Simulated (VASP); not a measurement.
# VF3 (R-3c) in VASP: single point with r2SCAN+U

Aim: the single point of VF3 with r2SCAN+U.

All numbers are computed with VASP 6.6.1; they aren't measurements. Logs are shortened: lines on timing, memory, paths and dates and some standing lists are left out, and cuts for length are marked.

**1. The cell of the first run**

It takes space group R-3c (No. 167, trigonal). The conventional cell has a = 5.168 Å, b = 5.168 Å, c = 13.438 Å, α = 90.00°, β = 90.00°, γ = 120.00°. V (site symmetry -3) has 6 F at 1.94 Å within 2.6 Å. F (site symmetry 2) has 2 V at 1.94 Å within 2.6 Å.

**2. Single point, r2SCAN+U, collinear spin, ferromagnetic start**

File POSCAR:

```
VF3
1.0
    2.5840000000      1.4918731000      4.4793333300
   -2.5840000000      1.4918731000      4.4793333300
    0.0000000000     -2.9837461900      4.4793333300
V F
2 6
Direct
    0.0000000000      0.0000000000      0.0000000000
    0.5000000000      0.5000000000      0.5000000000
    0.6501000000      0.8499000000      0.2500000000
    0.2500000000      0.6501000000      0.8499000000
    0.8499000000      0.2500000000      0.6501000000
    0.3499000000      0.1501000000      0.7500000000
    0.7500000000      0.3499000000      0.1501000000
    0.1501000000      0.7500000000      0.3499000000
```

File INCAR.step1:

```
SYSTEM = VF3
PREC = Accurate ; ENCUT = 520
ISMEAR = -1 ; SIGMA = 0.05
LREAL = .FALSE. ; LASPH = .TRUE.
NELM = 150 ; ISPIN = 2
MAGMOM = 2 2 0 0 0 0 0 0 ; LMAXMIX = 4
LDAU = .TRUE. ; LDAUTYPE = 2
LDAUL = 2 -1 ; LDAUU = 1 0
LDAUJ = 0 0 ; NBANDS = 48
GGA = PE ; ALGO = Normal
EDIFF = 1E-4 ; LWAVE = .TRUE.
LCHARG = .FALSE.
```

File INCAR.step2:

```
SYSTEM = VF3
PREC = Accurate ; ENCUT = 520
EDIFF = 1E-6 ; ISMEAR = -1
SIGMA = 0.05 ; LREAL = .FALSE.
LASPH = .TRUE. ; NELM = 150
ALGO = Normal ; ISIF = 2
LWAVE = .FALSE. ; LCHARG = .FALSE.
ISPIN = 2 ; MAGMOM = 2 2 0 0 0 0 0 0
LORBIT = 11 ; LMAXMIX = 4
LDAU = .TRUE. ; LDAUTYPE = 2
LDAUL = 2 -1 ; LDAUU = 1 0
LDAUJ = 0 0 ; LDAUPRINT = 1
METAGGA = R2SCAN ; LMIXTAU = .TRUE.
NBANDS = 48 ; ISTART = 1
```

File KPOINTS:

```
Automatic mesh
0
G
  5 5 5
  0 0 0
```

Potentials or basis: VASP PAW PBE potentials, release 64 (V_sv, F).

Started as:

```bash
$ cat potpaw_PBE.64/V_sv/POTCAR potpaw_PBE.64/F/POTCAR > POTCAR
$ cp INCAR.step1 INCAR
$ mpirun -np 1 vasp_std > vasp.out
$ cp INCAR.step2 INCAR
$ mpirun -np 1 vasp_std > vasp.out
```

OUTCAR:

```text
SYSTEM = VF3
   PREC = Accurate
   ENCUT = 520
   EDIFF = 1E-6
   ISMEAR = -1
   LREAL = .FALSE.
   LASPH = .TRUE.
   NELM = 150
   ISIF = 2
   ISPIN = 2
   LORBIT = 11
   METAGGA = R2SCAN
   ISTART = 1

 ion  position               nearest neighbor table
   1  0.000  0.000  0.000-   4 1.94   7 1.94   5 1.94   8 1.94   3 1.94   6 1.94
   2  0.500  0.500  0.500-   5 1.94   8 1.94   7 1.94   4 1.94   3 1.94   6 1.94
   3  0.650  0.850  0.250-   1 1.94   2 1.94
   4  0.250  0.650  0.850-   1 1.94   2 1.94
   5  0.850  0.250  0.650-   2 1.94   1 1.94
   6  0.350  0.150  0.750-   1 1.94   2 1.94
   7  0.750  0.350  0.150-   1 1.94   2 1.94
   8  0.150  0.750  0.350-   2 1.94   1 1.94

  LATTYP: Found a trigonal (rhomboedric) cell.
 ALAT       =     5.3821156089
 COS(alpha) =     0.5389914602

  Lattice vectors:

 A1 = (   2.5840000000,   1.4918731000,   4.4793333300)
 A2 = (  -2.5840000000,   1.4918731000,   4.4793333300)
 A3 = (   0.0000000000,  -2.9837461900,   4.4793333300)

Analysis of symmetry for initial positions (statically):
=====================================================================
 Subroutine PRICEL returns:
 Original cell was already a primitive cell.

 Routine SETGRP: Setting up the symmetry group for a
 trigonal (rhombohedral) supercell.

 Subroutine GETGRP returns: Found 12 space group operations
 (whereof  6 operations were pure point group operations)
 out of a pool of 12 trial point group operations.

The static configuration has the point symmetry S_6 .
 The point group associated with its full space group is D_3d.

Analysis of symmetry for dynamics (positions and initial velocities):
=====================================================================
 Subroutine PRICEL returns:
 Original cell was already a primitive cell.

 Routine SETGRP: Setting up the symmetry group for a
 trigonal (rhombohedral) supercell.

 Subroutine GETGRP returns: Found 12 space group operations
 (whereof  6 operations were pure point group operations)
 out of a pool of 12 trial point group operations.

The dynamic configuration has the point symmetry S_6 .
 The point group associated with its full space group is D_3d.

Analysis of structural, dynamic, and magnetic symmetry:
=====================================================================
 Subroutine PRICEL returns:
 Original cell was already a primitive cell.

[... 223 lines left out ...]
 Free energy of the ion-electron system (eV)
  ---------------------------------------------------
  ext. energy  EPLUGINS =         0.00000000
  ---------------------------------------------------
  free energy    TOTEN  =       -71.96012215 eV

  energy without entropy =      -71.96009875  energy(sigma->0) =      -71.96011045

 E-fermi :   1.9168     XC(G=0): -10.0048

 val. band max:        1.5189107183   @ k =   0.0000   0.0000   0.0000
 cond. band min:       2.2294334927   @ k =   0.0000   0.0000   0.0000
 fundamental gap:      0.7105227744
 Fermi energy:         1.9167548743

 spin component 1

 k-point     1 :       0.0000    0.0000    0.0000
  band No.  band energies     occupation
      1     -66.4937      1.00000
      2     -66.4892      1.00000
      3     -39.4123      1.00000
      4     -39.3474      1.00000
      5     -39.2894      1.00000
      6     -39.2894      1.00000
[... 920 lines left out ...]
     45      12.4712      0.00000
     46      13.6259      0.00000
 Fermi energy:         1.9167548743

 spin component 2

 k-point     1 :       0.0000    0.0000    0.0000
  band No.  band energies     occupation
      1     -64.1970      1.00000
      2     -64.1915      1.00000
      3     -37.6411      1.00000
      4     -37.5577      1.00000
      5     -36.6840      1.00000
      6     -36.6840      1.00000
[... 920 lines left out ...]
     45      12.7953      0.00000
     46      13.9796      0.00000
 [bands above 46 left out]

------------------------ aborting loop because EDIFF is reached ----------------------------------------

  FORCE on cell =-STRESS in cart. coord.  units (eV):
  Direction    XX          YY          ZZ          XY          YZ          ZX
  --------------------------------------------------------------------------------------
  -------------------------------------------------------------------------------------
  Total        1.4221573      1.4221573      1.2384045      0.0000000      0.0000000     -0.0000000
  in kB       21.9922258     21.9922258     19.1506750      0.0000000      0.0000000     -0.0000000
  external PRESSURE =      21.0450422 kB  Pullay stress =       0.0000000 kB

 VOLUME and BASIS-vectors are now :
 -----------------------------------------------------------------------------
  energy-cutoff  :      520.00
  volume of cell :      103.61
      direct lattice vectors                 reciprocal lattice vectors
     2.584000000  1.491873100  4.479333330     0.193498452  0.111716383  0.074415836
    -2.584000000  1.491873100  4.479333330    -0.193498452  0.111716383  0.074415836
     0.000000000 -2.983746190  4.479333330     0.000000000 -0.223432767  0.074415836

 POSITION                                       TOTAL-FORCE (eV/Angst)
 -----------------------------------------------------------------------------------
      0.00000      0.00000      0.00000        -0.000000      0.000000     -0.000000
      0.00000      0.00000      6.71900         0.000000      0.000000     -0.000000
     -0.51628      1.49187      7.83883        -0.165412      0.000000      0.000000
     -1.03386     -1.19305      7.83883         0.082706     -0.143251     -0.000000
      1.55014     -0.29882      7.83883         0.082706      0.143251     -0.000000
      0.51628     -1.49187      5.59917         0.165412      0.000000      0.000000
      1.03386      1.19305      5.59917        -0.082706      0.143251     -0.000000
     -1.55014      0.29882      5.59917        -0.082706     -0.143251     -0.000000
 -----------------------------------------------------------------------------------
    total drift:                               -0.000000      0.000000      0.000000

  FREE ENERGIE OF THE ION-ELECTRON SYSTEM (eV)
  ---------------------------------------------------
  free  energy   TOTEN  =       -71.9601221482 eV

  energy  without entropy=      -71.9600987511  energy(sigma->0) =      -71.96011045

 total charge

# of ion       s       p       d       tot
------------------------------------------
    1        2.191   6.214   2.806  11.212
    2        2.191   6.214   2.806  11.212
    3        1.740   4.417   0.000   6.158
    4        1.740   4.417   0.000   6.158
    5        1.740   4.417   0.000   6.158
    6        1.740   4.417   0.000   6.158
    7        1.740   4.417   0.000   6.158
    8        1.740   4.417   0.000   6.158
--------------------------------------------------
tot         14.826  38.931   5.613  59.369

 magnetization (x)

# of ion       s       p       d       tot
------------------------------------------
    1        0.012   0.012   1.860   1.884
    2        0.012   0.012   1.860   1.884
    3        0.000   0.010   0.000   0.010
    4        0.000   0.010   0.000   0.010
    5        0.000   0.010   0.000   0.010
    6        0.000   0.010   0.000   0.010
    7        0.000   0.010   0.000   0.010
    8        0.000   0.010   0.000   0.010
--------------------------------------------------
tot          0.025   0.083   3.721   3.829
```

Wall time 26 min (1 thread of Intel Xeon 8259CL, shared host); peak memory 0.36 GiB.

What came out:

| Item | Value |
| --- | --- |
| Free energy | -71.9601 eV |
| Pressure | 2.1 GPa |
| Largest force | 0.165 eV/Å |
| Band gap on the k mesh | 0.71 eV |
| Net moment | 4.00 μB per cell |
| Site moments | V +1.88; F +0.01 μB |
| Valence electrons inside the program's atomic spheres | V 11.21; F 6.16 |

Forces on the atoms (eV/Å):
```
V    0.000  0.000  0.000
V    0.000  0.000  0.000
F   -0.165  0.000  0.000
F    0.083 -0.143  0.000
F    0.083  0.143  0.000
F    0.165  0.000  0.000
F   -0.083  0.143  0.000
F   -0.083 -0.143  0.000
```

Stress tensor (GPa, compression positive):
```
2.20 0.00 0.00
0.00 2.20 0.00
0.00 0.00 1.92
```

Eigenvalues of the final occupation matrices:
```tsv
site	spin	trace	eigenvalues
site 1 d	1	2.35	0.09 0.19 0.19 0.94 0.94
site 1 d	2	0.48	0.04 0.04 0.06 0.17 0.17
site 2 d	1	2.35	0.09 0.19 0.19 0.94 0.94
site 2 d	2	0.48	0.04 0.04 0.06 0.17 0.17
```

Caveat: the PAW data sets were made with another functional, which shifts forces and pressure a little.
